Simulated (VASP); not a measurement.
# HfOs (Pm-3m) in VASP: further runs

Runs on HfOs. Level: r2SCAN. Tasks: relaxation of cell and atoms, relaxation of the atoms.

Program: VASP 6.6.1. These are calculated values, not measurements. Logs are shortened: lines on timing, memory, paths and dates and some standing lists are left out, and cuts for length are marked.

## Step 1: The cell of the first run

Symmetry: Pm-3m, No. 221, cubic system. The conventional cell has a = 3.239 Å, b = 3.239 Å, c = 3.239 Å, α = 90.00°, β = 90.00°, γ = 90.00°. Hf (site symmetry m-3m) has 8 Os at 2.81 Å and 6 Hf at 3.24 Å within 3.7 Å. Os (site symmetry m-3m) has 8 Hf at 2.81 Å and 6 Os at 3.24 Å within 3.7 Å.

## Step 2: Relaxation of cell and atoms, r2SCAN

POSCAR reads:

```
HfOs
1.0
    3.2390000000      0.0000000000      0.0000000000
    0.0000000000      3.2390000000      0.0000000000
    0.0000000000      0.0000000000      3.2390000000
Hf Os
1 1
Direct
    0.0000000000      0.0000000000      0.0000000000
    0.5000000000      0.5000000000      0.5000000000
```

INCAR.step1 reads:

```
PREC = Accurate ; ENCUT = 600
ISMEAR = -1 ; SIGMA = 0.1
LREAL = False ; LASPH = True
NELM = 80 ; GGA = PE
ALGO = Normal ; EDIFF = 1E-4
LWAVE = True ; LCHARG = False
```

INCAR.step2 reads:

```
PREC = Accurate ; ENCUT = 600
EDIFF = 1E-6 ; ISMEAR = -1
SIGMA = 0.1 ; LREAL = False
LASPH = True ; NELM = 80
ALGO = Normal ; ISIF = 3
LWAVE = False ; LCHARG = False
METAGGA = R2SCAN ; LMIXTAU = True
IBRION = 2 ; NSW = 80
EDIFFG = -0.01 ; ISTART = 1
```

KPOINTS reads:

```
regular mesh
0
Gamma
  10 10 10
```

Potentials or basis: VASP PAW PBE potentials, release 64 (Hf_pv, Os).

The run is started by

```sh
cat potpaw_PBE.64/Hf_pv/POTCAR potpaw_PBE.64/Os/POTCAR > POTCAR
cp INCAR.step1 INCAR
mpirun -np 1 vasp_std > vasp.out
cp INCAR.step2 INCAR
mpirun -np 1 vasp_std > vasp.out
```

OUTCAR:

```text
PREC = Accurate
   ENCUT = 600
   EDIFF = 1E-6
   ISMEAR = -1
   LREAL = False
   LASPH = True
   NELM = 80
   ISIF = 3
   METAGGA = R2SCAN
   IBRION = 2
   NSW = 80
   EDIFFG = -0.01
   ISTART = 1

 ion  position               nearest neighbor table
   1  0.000  0.000  0.000-   2 2.81   2 2.81   2 2.81   2 2.81   2 2.81   2 2.81   2 2.81   2 2.81

   2  0.500  0.500  0.500-   1 2.81   1 2.81   1 2.81   1 2.81   1 2.81   1 2.81   1 2.81   1 2.81

  LATTYP: Found a simple cubic cell.
 ALAT       =     3.2390000000

  Lattice vectors:

 A1 = (   3.2390000000,   0.0000000000,   0.0000000000)
 A2 = (   0.0000000000,   3.2390000000,   0.0000000000)
 A3 = (   0.0000000000,   0.0000000000,   3.2390000000)

Analysis of symmetry for initial positions (statically):
=====================================================================
 Subroutine PRICEL returns:
 Original cell was already a primitive cell.

 Routine SETGRP: Setting up the symmetry group for a
 simple cubic supercell.

 Subroutine GETGRP returns: Found 48 space group operations
 (whereof 48 operations were pure point group operations)
 out of a pool of 48 trial point group operations.

The static configuration has the point symmetry O_h .

Analysis of symmetry for dynamics (positions and initial velocities):
=====================================================================
 Subroutine PRICEL returns:
 Original cell was already a primitive cell.

 Routine SETGRP: Setting up the symmetry group for a
 simple cubic supercell.

 Subroutine GETGRP returns: Found 48 space group operations
 (whereof 48 operations were pure point group operations)
 out of a pool of 48 trial point group operations.

The dynamic configuration has the point symmetry O_h .

 Subroutine INISYM returns: Found 48 space group operations
 (whereof 48 operations are pure point group operations),
 and found     1 'primitive' translations

----------------------------------------------------------------------------------------

                                     Primitive cell

  volume of cell :      33.9807

  direct lattice vectors                    reciprocal lattice vectors
     3.239000000  0.000000000  0.000000000     0.308737265  0.000000000  0.000000000
     0.000000000  3.239000000  0.000000000     0.000000000  0.308737265  0.000000000
     0.000000000  0.000000000  3.239000000     0.000000000  0.000000000  0.308737265

  length of vectors
     3.239000000  3.239000000  3.239000000     0.308737265  0.308737265  0.308737265

  position of ions in fractional coordinates (direct lattice)
     0.000000000  0.000000000  0.000000000
     0.500000000  0.500000000  0.500000000

  ion indices of the primitive-cell ions
   primitive index   ion index
                 1           1
                 2           2

----------------------------------------------------------------------------------------

 KPOINTS: regular mesh

Automatic generation of k-mesh.
 Grid dimensions read from file:
 generate k-points for:   10   10   10

 Generating k-lattice:

  Cartesian coordinates                     Fractional coordinates (reciprocal lattice)
     0.030873726  0.000000000  0.000000000     0.100000000  0.000000000  0.000000000
     0.000000000  0.030873726  0.000000000     0.000000000  0.100000000  0.000000000
     0.000000000  0.000000000  0.030873726     0.000000000  0.000000000  0.100000000

  Length of vectors
     0.030873726  0.030873726  0.030873726

  Shift w.r.t. Gamma in fractional coordinates (k-lattice)
     0.000000000  0.000000000  0.000000000

 Subroutine IBZKPT returns following result:
 ===========================================

 Found     56 irreducible k-points:

 Following reciprocal coordinates:
            Coordinates               Weight
  0.000000  0.000000  0.000000      1.000000
  0.100000  0.000000  0.000000      6.000000
  0.200000  0.000000  0.000000      6.000000
  0.300000  0.000000  0.000000      6.000000
  0.400000  0.000000  0.000000      6.000000
  0.500000  0.000000  0.000000      3.000000
[... 16 lines left out ...]
  0.200000  0.100000  0.100000     24.000000
  0.300000  0.100000  0.100000     24.000000
 [... further k-points ...]
   k-points           NKPTS =     56   k-points in BZ     NKDIM =     56   number of bands    NBANDS=     13
   number of dos      NEDOS =    301   number of ions     NIONS =      2
   total plane-waves  NPLWV =  21952
   dimension x,y,z NGX =    28 NGY =   28 NGZ =   28
   dimension x,y,z NGXF=    56 NGYF=   56 NGZF=   56
   ions per type =               1   1
   NGX,Y,Z   is equivalent  to a cutoff of  14.37, 14.37, 14.37 a.u.
   NGXF,Y,Z  is equivalent  to a cutoff of  28.74, 28.74, 28.74 a.u.
 SYSTEM =  unknown system
   PREC   = accura    normal or accurate (medium, high low for compatibility)
   ISTART =      1    job   : 0-new  1-cont  2-samecut
   ICHARG =      0    charge: 1-file 2-atom 10-const
   ISPIN  =      1    spin polarized calculation?
   LNONCOLLINEAR =      F non collinear calculations
   LSORBIT =      F    spin-orbit coupling
   LASPH  =      T    aspherical Exc in radial PAW
   ENCUT  =  600.0 eV  44.10 Ry    6.64 a.u.   6.47  6.47  6.47*2*pi/ulx,y,z
   NELM   =     80;   NELMIN=  2; NELMDL=  0     # of ELM steps
   EDIFF  = 0.1E-05   stopping-criterion for ELM
   LREAL  =      F    real-space projection
   EDIFFG = -.1E-01   stopping-criterion for IOM
   NSW    =     80    number of steps for IOM
   IBRION =      2    ionic relax: 0-MD 1-quasi-New 2-CG
   NFREE  =      1    steps in history (QN), initial steepest desc. (CG)
   ISIF   =      3    stress and relaxation
   ISYM   =      2    0-nonsym 1-usesym 2-fastsym
   POTIM  = 0.5000    time-step for ionic-motion
   TEBEG  =    0.0;   TEEND  =   0.0 temperature during run
   PSTRESS=    0.0 pullay stress
   NELECT =      18.0000    total number of electrons
   NUPDOWN=      -1.0000    fix difference up-down
   EMIN   =  10.00;   EMAX   =-10.00  energy-range for DOS
   EFERMI =   0.00;   METHOD = LEGACY
   ISMEAR =    -1;   SIGMA  =   0.10  broadening in eV -4-tet -1-fermi 0-gaus
   EFERMI_NEDOS =   21; number of points for ismear=-14 and -15
   IALGO  =     38    algorithm
   IMIX   =      4    mixing-type and parameters
     AMIX     =   0.40;   BMIX     =  1.00
     AMIX_MAG =   1.60;   BMIX_MAG =  1.00
  volume/ion in A,a.u.               =      16.99       114.66
  Fermi-wavevector in a.u.,A,eV,Ry     =   1.324610  2.503150 23.872671  1.754592
  Thomas-Fermi vector in A             =   2.454132
   LORBIT       =      0    0 simple, 1 ext, 2 COOP (PROOUT), +10 PAW based schemes
   METAGGA = R2SCAN    functional components
   LHFCALC =     F    Hartree Fock is set to
   AEXX    =    0.0000 exact exchange contribution
   IVDW    =     0    specifies the selected vdW correction
   LEPSILON=     F    determine dielectric tensor
   LRPA    =     F    only Hartree local field effects (RPA)
 conjugate gradient relaxation of ions
 non-spin polarized calculation
  energy-cutoff  :      600.00
  volume of cell :       33.98
 maximum number of plane-waves:      1153
 NGX is ok and might be reduce to    28
   NGX = 13   NGY = 13   NGZ = 13

--------------------------------------- Ionic step        1  -------------------------------------------

 number of electron      18.0000002 magnetization

 Free energy of the ion-electron system (eV)
  ---------------------------------------------------
  ext. energy  EPLUGINS =         0.00000000
  ---------------------------------------------------
  free energy    TOTEN  =       -99.83036648 eV

  energy without entropy =      -99.82054212  energy(sigma->0) =      -99.82545430

------------------------ aborting loop because EDIFF is reached ----------------------------------------

  FORCE on cell =-STRESS in cart. coord.  units (eV):
  Direction    XX          YY          ZZ          XY          YZ          ZX
  --------------------------------------------------------------------------------------
  -------------------------------------------------------------------------------------
  Total       -0.0220830     -0.0220830     -0.0220830     -0.0000000      0.0000000     -0.0000000
  in kB       -1.0412051     -1.0412051     -1.0412051     -0.0000000      0.0000000     -0.0000000
  external PRESSURE =      -1.0412051 kB  Pullay stress =       0.0000000 kB
[... 57 lines left out ...]
  energy  without entropy=      -99.8204868140  energy(sigma->0) =      -99.82540658

--------------------------------------- Ionic step        3  -------------------------------------------

 number of electron      18.0000002 magnetization

 Free energy of the ion-electron system (eV)
  ---------------------------------------------------
  ext. energy  EPLUGINS =         0.00000000
  ---------------------------------------------------
  free energy    TOTEN  =       -99.83036887 eV

  energy without entropy =      -99.82054008  energy(sigma->0) =      -99.82545447

 E-fermi :   7.0545     XC(G=0): -13.8430

 val. band max:        6.9140208176   @ k =   0.5000   0.4000   0.1000
 cond. band min:       7.1066339097   @ k =   0.4000   0.1000   0.0000
 fundamental gap:      0.1926130922
 Fermi energy:         7.0545297396

 k-point     1 :       0.0000    0.0000    0.0000
  band No.  band energies     occupation
      1     -24.5425      2.00000
      2     -24.5425      2.00000
      3     -24.5425      2.00000
      4      -2.4716      2.00000
      5       1.5089      2.00000
      6       1.5089      2.00000
      7       5.2733      2.00000
      8       5.2733      2.00000
      9       5.2733      2.00000
     10       9.8090      0.00000
     11       9.8090      0.00000
     12      13.3215      0.00000
     13      13.3215      0.00000
[... 353 lines left out ...]
 k-point    24 :       0.3000    0.1000    0.1000
  band No.  band energies     occupation
      1     -24.8047      2.00000
      2     -24.5643      2.00000
      3     -24.5642      2.00000
      4      -0.1955      2.00000
      5       2.6447      2.00000
      6       2.8093      2.00000
      7       4.6808      2.00000
      8       4.6860      2.00000
      9       5.5070      2.00000
     10       8.2019      0.00002
     11       8.8927      0.00000
     12       9.6050      0.00000
     13       9.9695      0.00000

 [... further k-points ...]

------------------------ aborting loop because EDIFF is reached ----------------------------------------

  FORCE on cell =-STRESS in cart. coord.  units (eV):
  Direction    XX          YY          ZZ          XY          YZ          ZX
  --------------------------------------------------------------------------------------
  -------------------------------------------------------------------------------------
  Total       -0.0044751     -0.0044751     -0.0044751      0.0000000      0.0000000     -0.0000000
  in kB       -0.2110657     -0.2110657     -0.2110657      0.0000000      0.0000000     -0.0000000
  external PRESSURE =      -0.2110657 kB  Pullay stress =       0.0000000 kB
[... 17 lines left out ...]
  FREE ENERGIE OF THE ION-ELECTRON SYSTEM (eV)
  ---------------------------------------------------
  free  energy   TOTEN  =       -99.8303688680 eV

  energy  without entropy=      -99.8205400776  energy(sigma->0) =      -99.82545447

 reached required accuracy - stopping structural energy minimisation
```

Run time: 3.7 min. Hardware: 1 thread of Intel Xeon 8259CL, shared host; peak memory 0.2 GiB.

Results:

```
Free energy                           : -99.8304 eV
Relaxed volume                        : 16.98 Å³/atom
Relaxed cell                          : a = 3.239 Å, b = 3.239 Å, c = 3.239 Å, α = 90.00°, β = 90.00°, γ = 90.00°
Space group after relaxing (to 0.1 Å) : Pm-3m (No. 221)
Energy gained by relaxing             : 0.0 meV/atom
Ionic steps                           : 3
Pressure after relaxing               : 0.0 GPa
Band gap on the k mesh                : zero (bands 9 and 10 overlap by 1.51 eV)
```

Final structure:
```
Hf Os
1.0
     3.23866    0.00000    0.00000
     0.00000    3.23866    0.00000
     0.00000    0.00000    3.23866
Hf Os
1 1
Direct
  0.00000 0.00000 0.00000
  0.50000 0.50000 0.50000
```

Caveat: the PAW data sets were made with another functional, which shifts forces and pressure a little; spin-orbit coupling is left out, which moves the levels of the heavy elements.

## Step 3: Relaxation of the atoms, r2SCAN

This run uses another cell than the first one, of 16.04 Å³/atom.

POSCAR reads:

```
HfOs
1.0
    3.1776838800      0.0000000000      0.0000000000
    0.0000000000      3.1776838800      0.0000000000
    0.0000000000      0.0000000000      3.1776838800
Hf Os
1 1
Direct
    0.0000000000      0.0000000000      0.0000000000
    0.5000000000      0.5000000000      0.5000000000
```

INCAR.step1 reads:

```
SYSTEM = HfOs
ALGO = Normal
EDIFF = 1E-4
ENCUT = 520
GGA = PE
ISMEAR = -1
LASPH = .True.
LCHARG = .False.
LREAL = .False.
LWAVE = .True.
NELM = 100
PREC = Accurate
SIGMA = 0.1
```

INCAR.step2 reads:

```
SYSTEM = HfOs
ALGO = Normal
EDIFF = 1E-6
EDIFFG = -0.01
ENCUT = 520
IBRION = 2
ISIF = 2
ISMEAR = -1
ISTART = 1
LASPH = .True.
LCHARG = .False.
LMIXTAU = .True.
LREAL = .False.
LWAVE = .False.
METAGGA = R2SCAN
NELM = 100
NSW = 50
PREC = Accurate
SIGMA = 0.1
```

KPOINTS reads:

```
k-points
0
Gamma
  10 10 10
  0 0 0
```

Potentials or basis: VASP PAW PBE potentials, release 64 (Hf_pv, Os).

The run is started by

```sh
cat potpaw_PBE.64/Hf_pv/POTCAR potpaw_PBE.64/Os/POTCAR > POTCAR
cp INCAR.step1 INCAR
mpirun -np 1 vasp_std > vasp.out
cp INCAR.step2 INCAR
mpirun -np 1 vasp_std > vasp.out
```

It took 60 s on 1 thread of Intel Xeon 8259CL, shared host; peak memory 0.16 GiB.

Results (log left out):

```
Free energy             : -99.7438 eV
Pressure after relaxing : 15.4 GPa
Band gap on the k mesh  : zero (bands 9 and 10 overlap by 1.76 eV)
```

Final structure:
```
Hf Os
1.0
     3.17768    0.00000    0.00000
     0.00000    3.17768    0.00000
     0.00000    0.00000    3.17768
Hf Os
1 1
Cartesian
  0.0000 0.0000 0.0000
  1.5888 1.5888 1.5888
```

Levels at points of the mesh, in eV from the Fermi level:
| k point | band 7 | band 8 | band 9 | band 10 | band 11 | band 12 |
| --- | --- | --- | --- | --- | --- | --- |
| (0.00, 0.00, 0.00) | -1.89 | -1.89 | -1.89 | 2.89 | 2.89 | 6.69 |
| (0.50, 0.00, 0.00) | -2.14 | -2.14 | -1.09 | -0.91 | 1.35 | 1.46 |
| (0.50, 0.50, 0.00) | -3.90 | 0.74 | 0.85 | 0.85 | 0.92 | 3.66 |
| (0.50, 0.50, 0.50) | -2.36 | -2.36 | -2.36 | 0.86 | 0.86 | 4.92 |

Caveat: the relaxation stopped at its first step, so nothing moved; the PAW data sets were made with another functional, which shifts forces and pressure a little; spin-orbit coupling is left out, which moves the levels of the heavy elements.

The gap in the log of VASP goes by the Fermi energy; the results here count the filled bands.